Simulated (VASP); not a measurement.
# FeCuNi (P3m1) in VASP: reference runs

Reference runs on FeCuNi: the cell as given and a disturbed copy.

Everything below comes from runs of VASP 6.6.1. Logs are shortened: lines on timing, memory, paths and dates and some standing lists are left out, and cuts for length are marked.

## Step 1: The crystal as given

Symmetry: P3m1, No. 156, trigonal system. The conventional cell has a = 2.473 Å, b = 2.473 Å, c = 6.176 Å, α = 90.00°, β = 90.00°, γ = 120.00°. Around Cu (site symmetry 3m) lie 6 Cu at 2.47 Å and 3 Ni at 2.55 Å and 3 Fe at 2.55 Å. Ni (site symmetry 3m) has 3 Fe at 2.41 Å and 6 Ni at 2.47 Å and 3 Cu at 2.55 Å as nearest neighbours. Around Fe (site symmetry 3m) lie 3 Ni at 2.41 Å and 6 Fe at 2.47 Å and 3 Cu at 2.55 Å.

The cell comes from a database or a generator and needn't be the stable form of this composition.

## Step 2: Single point, PBE, collinear spin, ferromagnetic start

File INCAR:

```
SYSTEM = FeCuNi
PREC     = Accurate       ! precision mode
ENCUT    = 520            ! plane-wave cutoff, eV
EDIFF    = 1E-7           ! SCF threshold, eV
ISMEAR   = -1             ! smearing method
SIGMA    = 0.05           ! smearing width, eV
LREAL    = .False.        ! projectors in reciprocal space
LASPH    = .True.         ! aspherical terms in the spheres
NELM     = 120            ! most SCF steps
ALGO     = Normal         ! electronic algorithm
ISIF     = 2              ! what is computed and relaxed
LWAVE    = .False.        ! write WAVECAR
LCHARG   = .False.        ! write CHGCAR
ISPIN    = 2              ! spin polarisation
MAGMOM   = 0.6 1 3        ! initial moments
LORBIT   = 11             ! projections on sites
LMAXMIX  = 4              ! l up to which the mixer works
GGA      = PE             ! functional
NBANDS   = 26             ! bands
```

File KPOINTS:

```
regular mesh
0
Gamma
  12 12 5
  0 0 0
```

File POSCAR:

```
FeCuNi
1.0
    2.4729181650      0.0000000000      0.0000000000
   -1.2364590825      2.1416099524      0.0000000000
    0.0000000000      0.0000000000      6.1756180000
Cu Ni Fe
1 1 1
Direct
    0.3333333333      0.6666666667      0.9998590000
    0.6666666667      0.3333333333      0.6577650000
    0.0000000000      0.0000000000      0.3423760000
```

Potentials or basis: VASP PAW PBE potentials, release 64 (Cu, Ni, Fe).

Started as:

```sh
$ cat potpaw_PBE.64/Cu/POTCAR potpaw_PBE.64/Ni/POTCAR potpaw_PBE.64/Fe/POTCAR > POTCAR
$ mpirun -np 1 vasp_std > vasp.out
```

OUTCAR:

```text
SYSTEM = FeCuNi
   PREC = Accurate
   ENCUT = 520
   EDIFF = 1E-7
   ISMEAR = -1
   LREAL = .False.
   LASPH = .True.
   NELM = 120
   ISIF = 2
   ISPIN = 2
   LORBIT = 11
   GGA = PE

 ion  position               nearest neighbor table
   1  0.333  0.667  1.000-   2 2.55   2 2.55   2 2.55   3 2.55   3 2.55   3 2.55
   2  0.667  0.333  0.658-   3 2.41   3 2.41   3 2.41   1 2.55   1 2.55   1 2.55
   3  0.000  0.000  0.342-   2 2.41   2 2.41   2 2.41   1 2.55   1 2.55   1 2.55

  LATTYP: Found a hexagonal cell.
 ALAT       =     2.4729181650
 C/A-ratio  =     2.4972997843

  Lattice vectors:

 A1 = (   2.4729181650,   0.0000000000,   0.0000000000)
 A2 = (  -1.2364590825,   2.1416099524,   0.0000000000)
 A3 = (   0.0000000000,   0.0000000000,   6.1756180000)

Analysis of symmetry for initial positions (statically):
=====================================================================
 Subroutine PRICEL returns:
 Original cell was already a primitive cell.

 Routine SETGRP: Setting up the symmetry group for a
 hexagonal supercell.

 Subroutine GETGRP returns: Found  6 space group operations
 (whereof  6 operations were pure point group operations)
 out of a pool of 24 trial point group operations.

The static configuration has the point symmetry C_3v.

Analysis of symmetry for dynamics (positions and initial velocities):
=====================================================================
 Subroutine PRICEL returns:
 Original cell was already a primitive cell.

 Routine SETGRP: Setting up the symmetry group for a
 hexagonal supercell.

 Subroutine GETGRP returns: Found  6 space group operations
 (whereof  6 operations were pure point group operations)
 out of a pool of 24 trial point group operations.

The dynamic configuration has the point symmetry C_3v.

Analysis of structural, dynamic, and magnetic symmetry:
=====================================================================
 Subroutine PRICEL returns:
 Original cell was already a primitive cell.

 Routine SETGRP: Setting up the symmetry group for a
 hexagonal supercell.

 Subroutine GETGRP returns: Found  6 space group operations
 (whereof  6 operations were pure point group operations)
 out of a pool of 24 trial point group operations.

The overall configuration has the point symmetry C_3v.

 Subroutine INISYM returns: Found  6 space group operations
 (whereof  6 operations are pure point group operations),
 and found     1 'primitive' translations

----------------------------------------------------------------------------------------

                                     Primitive cell

  volume of cell :      32.7062

  direct lattice vectors                    reciprocal lattice vectors
     2.472918165  0.000000000  0.000000000     0.404380547  0.233469218  0.000000000
    -1.236459082  2.141609952  0.000000000     0.000000000  0.466938435  0.000000000
     0.000000000  0.000000000  6.175618000     0.000000000  0.000000000  0.161927114

  length of vectors
     2.472918165  2.472918165  6.175618000     0.466938435  0.466938435  0.161927114

  position of ions in fractional coordinates (direct lattice)
     0.333333333  0.666666667  0.999859000
     0.666666667  0.333333333  0.657765000
     0.000000000  0.000000000  0.342376000

  ion indices of the primitive-cell ions
   primitive index   ion index
                 1           1
                 2           2
                 3           3

----------------------------------------------------------------------------------------

 KPOINTS: regular mesh

Automatic generation of k-mesh.
 Grid dimensions read from file:
 generate k-points for:   12   12    5

 Generating k-lattice:

  Cartesian coordinates                     Fractional coordinates (reciprocal lattice)
     0.033698379  0.019455768  0.000000000     0.083333333  0.000000000  0.000000000
     0.000000000  0.038911536  0.000000000     0.000000000  0.083333333  0.000000000
     0.000000000  0.000000000  0.032385423     0.000000000  0.000000000  0.200000000

  Length of vectors
     0.038911536  0.038911536  0.032385423

  Shift w.r.t. Gamma in fractional coordinates (k-lattice)
     0.000000000  0.000000000  0.000000000

 Subroutine IBZKPT returns following result:
 ===========================================

 Found     81 irreducible k-points:

 Following reciprocal coordinates:
            Coordinates               Weight
  0.000000  0.000000  0.000000      1.000000
  0.083333 -0.000000  0.000000      6.000000
  0.166667 -0.000000  0.000000      6.000000
  0.250000 -0.000000  0.000000      6.000000
  0.333333 -0.000000  0.000000      6.000000
  0.416667  0.000000  0.000000      6.000000
[... 16 lines left out ...]
  0.166667 -0.000000  0.200000      6.000000
  0.000000  0.166667  0.200000      6.000000
 [... further k-points ...]
   k-points           NKPTS =     81   k-points in BZ     NKDIM =     81   number of bands    NBANDS=     26
   number of dos      NEDOS =    301   number of ions     NIONS =      3
   total plane-waves  NPLWV =  15552
   dimension x,y,z NGX =    18 NGY =   18 NGZ =   48
   dimension x,y,z NGXF=    36 NGYF=   36 NGZF=   96
   ions per type =               1   1   1
   NGX,Y,Z   is equivalent  to a cutoff of  12.10, 12.10, 12.92 a.u.
   NGXF,Y,Z  is equivalent  to a cutoff of  24.20, 24.20, 25.84 a.u.
 SYSTEM =  FeCuNi
   PREC   = accura    normal or accurate (medium, high low for compatibility)
   ISTART =      0    job   : 0-new  1-cont  2-samecut
   ICHARG =      2    charge: 1-file 2-atom 10-const
   ISPIN  =      2    spin polarized calculation?
   LNONCOLLINEAR =      F non collinear calculations
   LSORBIT =      F    spin-orbit coupling
   LASPH  =      T    aspherical Exc in radial PAW
   ENCUT  =  520.0 eV  38.22 Ry    6.18 a.u.   4.60  4.60 11.48*2*pi/ulx,y,z
   NELM   =    120;   NELMIN=  2; NELMDL= -5     # of ELM steps
   EDIFF  = 0.1E-06   stopping-criterion for ELM
   LREAL  =      F    real-space projection
   EDIFFG = 0.1E-05   stopping-criterion for IOM
   NSW    =      0    number of steps for IOM
   IBRION =     -1    ionic relax: 0-MD 1-quasi-New 2-CG
   NFREE  =      0    steps in history (QN), initial steepest desc. (CG)
   ISIF   =      2    stress and relaxation
   ISYM   =      2    0-nonsym 1-usesym 2-fastsym
   POTIM  = 0.5000    time-step for ionic-motion
   TEBEG  =    0.0;   TEEND  =   0.0 temperature during run
   PSTRESS=    0.0 pullay stress
   NELECT =      29.0000    total number of electrons
   NUPDOWN=      -1.0000    fix difference up-down
   EMIN   =  10.00;   EMAX   =-10.00  energy-range for DOS
   EFERMI =   0.00;   METHOD = LEGACY
   ISMEAR =    -1;   SIGMA  =   0.05  broadening in eV -4-tet -1-fermi 0-gaus
   EFERMI_NEDOS =   21; number of points for ismear=-14 and -15
   IALGO  =     38    algorithm
   IMIX   =      4    mixing-type and parameters
     AMIX     =   0.40;   BMIX     =  1.00
     AMIX_MAG =   1.60;   BMIX_MAG =  1.00
  volume/ion in A,a.u.               =      10.90        73.57
  Fermi-wavevector in a.u.,A,eV,Ry     =   1.572766  2.972096 33.655254  2.473591
  Thomas-Fermi vector in A             =   2.674151
   LORBIT       =     11    0 simple, 1 ext, 2 COOP (PROOUT), +10 PAW based schemes
   GGA     = PE    functional components
   LHFCALC =     F    Hartree Fock is set to
   AEXX    =    0.0000 exact exchange contribution
   IVDW    =     0    specifies the selected vdW correction
   LEPSILON=     F    determine dielectric tensor
   LRPA    =     F    only Hartree local field effects (RPA)
 spin polarized calculation
  energy-cutoff  :      520.00
  volume of cell :       32.71
 maximum number of plane-waves:       898
   NGX =  9   NGY =  9   NGZ = 23

 number of electron      28.9999986 magnetization       3.0264750

 Free energy of the ion-electron system (eV)
  ---------------------------------------------------
  ext. energy  EPLUGINS =         0.00000000
  ---------------------------------------------------
  free energy    TOTEN  =       -17.24261698 eV

  energy without entropy =      -17.22556895  energy(sigma->0) =      -17.23409296

 E-fermi :   8.1707     XC(G=0): -13.2533

 val. band max:        8.1625917888   @ k =   0.2500  -0.0000   0.0000
 cond. band min:       8.1758259852   @ k =   0.0000   0.4167   0.4000
 fundamental gap:      0.0132341964
 Fermi energy:         8.1706827333

 spin component 1

 k-point     1 :       0.0000    0.0000    0.0000
  band No.  band energies     occupation
      1      -1.1761      1.00000
      2       2.0068      1.00000
      3       2.3305      1.00000
      4       4.9466      1.00000
      5       5.0636      1.00000
      6       5.0636      1.00000
[... 18 lines left out ...]
     25      32.9056      0.00000
     26      33.3840      0.00000

 k-point     2 :       0.0833   -0.0000    0.0000
  band No.  band energies     occupation
      1      -0.9310      1.00000
      2       2.1996      1.00000
      3       2.5232      1.00000
      4       4.8887      1.00000
      5       4.9528      1.00000
      6       5.0472      1.00000
[... 18 lines left out ...]
     25      32.3165      0.00000
[... 608 lines left out ...]
     25      31.0706      0.00000
     26      31.1003      0.00000

 k-point    24 :       0.0000    0.1667    0.2000
  band No.  band energies     occupation
      1      -0.0595      1.00000
      2       2.0497      1.00000
      3       3.2898      1.00000
      4       4.6206      1.00000
      5       4.6933      1.00000
      6       4.8404      1.00000
[... 18 lines left out ...]
     25      30.4271      0.00000
     26      30.9995      0.00000

 [... further k-points ...]

 spin component 2

 k-point     1 :       0.0000    0.0000    0.0000
  band No.  band energies     occupation
      1      -1.1137      1.00000
      2       2.0800      1.00000
      3       2.7229      1.00000
      4       5.0562      1.00000
      5       5.1362      1.00000
      6       5.1362      1.00000
[... 18 lines left out ...]
     25      33.0225      0.00000
     26      33.6482      0.00000

 k-point     2 :       0.0833   -0.0000    0.0000
  band No.  band energies     occupation
      1      -0.8680      1.00000
      2       2.2800      1.00000
      3       2.9099      1.00000
      4       5.0324      1.00000
      5       5.0658      1.00000
      6       5.2241      1.00000
[... 18 lines left out ...]
     25      32.2835      0.00000
[... 608 lines left out ...]
     25      31.1681      0.00000
     26      31.3846      0.00000

 k-point    24 :       0.0000    0.1667    0.2000
  band No.  band energies     occupation
      1       0.0050      1.00000
      2       2.1730      1.00000
      3       3.6726      1.00000
      4       4.8900      1.00000
      5       5.0110      1.00000
      6       5.3049      1.00000
[... 18 lines left out ...]
     25      30.4597      0.00000
     26      31.2589      0.00000

 [... further k-points ...]

------------------------ aborting loop because EDIFF is reached ----------------------------------------

  FORCE on cell =-STRESS in cart. coord.  units (eV):
  Direction    XX          YY          ZZ          XY          YZ          ZX
  --------------------------------------------------------------------------------------
  -------------------------------------------------------------------------------------
  Total        2.3786716      2.3786716      2.1087045      0.0000000      0.0000000      0.0000000
  in kB      116.5237677    116.5237677    103.2989138      0.0000000      0.0000000      0.0000000
  external PRESSURE =     112.1154831 kB  Pullay stress =       0.0000000 kB

 VOLUME and BASIS-vectors are now :
 -----------------------------------------------------------------------------
  energy-cutoff  :      520.00
  volume of cell :       32.71
      direct lattice vectors                 reciprocal lattice vectors
     2.472918165  0.000000000  0.000000000     0.404380547  0.233469218  0.000000000
    -1.236459082  2.141609952  0.000000000     0.000000000  0.466938435  0.000000000
     0.000000000  0.000000000  6.175618000     0.000000000  0.000000000  0.161927114

 POSITION                                       TOTAL-FORCE (eV/Angst)
 -----------------------------------------------------------------------------------
     -0.00000      1.42774      6.17475         0.000000      0.000000     -0.176279
      1.23646      0.71387      4.06211         0.000000      0.000000      0.526646
      0.00000      0.00000      2.11438        -0.000000     -0.000000     -0.350367
 -----------------------------------------------------------------------------------
    total drift:                                0.000000     -0.000000     -0.000691

  FREE ENERGIE OF THE ION-ELECTRON SYSTEM (eV)
  ---------------------------------------------------
  free  energy   TOTEN  =       -17.2426169810 eV

  energy  without entropy=      -17.2255689451  energy(sigma->0) =      -17.23409296

 total charge

# of ion       s       p       d       tot
------------------------------------------
    1        0.480   0.446   9.163  10.089
    2        0.517   0.526   8.349   9.392
    3        0.499   0.545   6.271   7.315
--------------------------------------------------
tot          1.497   1.516  23.783  26.796

 magnetization (x)

# of ion       s       p       d       tot
------------------------------------------
    1       -0.010  -0.018   0.067   0.038
    2       -0.014  -0.024   0.638   0.601
    3       -0.003  -0.013   2.395   2.379
--------------------------------------------------
tot         -0.027  -0.056   3.100   3.018
```

Run time: 1.8 min. Hardware: 1 thread of Intel Xeon Platinum 8488C (Sapphire Rapids), shared host; peak memory 0.23 GiB.

What came out:

| Property | Result |
| --- | --- |
| Free energy | -17.2426 eV |
| Pressure | 11.2 GPa |
| Largest force | 0.527 eV/Å |
| Band gap on the k mesh | none (metal or under the smearing width) |
| Net moment | 3.03 μB per cell |
| Site moments | Cu +0.04; Ni +0.60; Fe +2.38 μB |
| Valence electrons inside the program's atomic spheres | Cu 10.09; Ni 9.39; Fe 7.32 |

Forces in eV/Å, atoms in the order of the input:
```
Cu   0.000  0.000 -0.176
Ni   0.000  0.000  0.527
Fe   0.000  0.000 -0.350
```

Levels at points of the mesh, in eV from the Fermi level:
Spin up:
| k point | band 13 | band 14 | band 15 | band 16 | band 17 | band 18 | band 19 | band 20 |
| --- | --- | --- | --- | --- | --- | --- | --- | --- |
| (0.00, 0.00, 0.00) | -1.93 | -1.93 | -1.37 | -1.37 | -0.86 | -0.86 | 9.18 | 10.58 |
| (0.50, 0.00, 0.00) | -0.76 | -0.59 | -0.10 | 1.26 | 1.56 | 2.31 | 5.99 | 7.28 |
Spin down:
```
           k point  band 10  band 11  band 12  band 13  band 14  band 15  band 16  band 17
(0.00, 0.00, 0.00)    -1.60    -1.60    -1.05    -0.80    -0.80     0.10     0.10     1.61
(0.50, 0.00, 0.00)    -1.30    -1.17     0.15     0.23     1.32     1.57     2.28     2.36
```

(Part 1 of 2 ends here.)
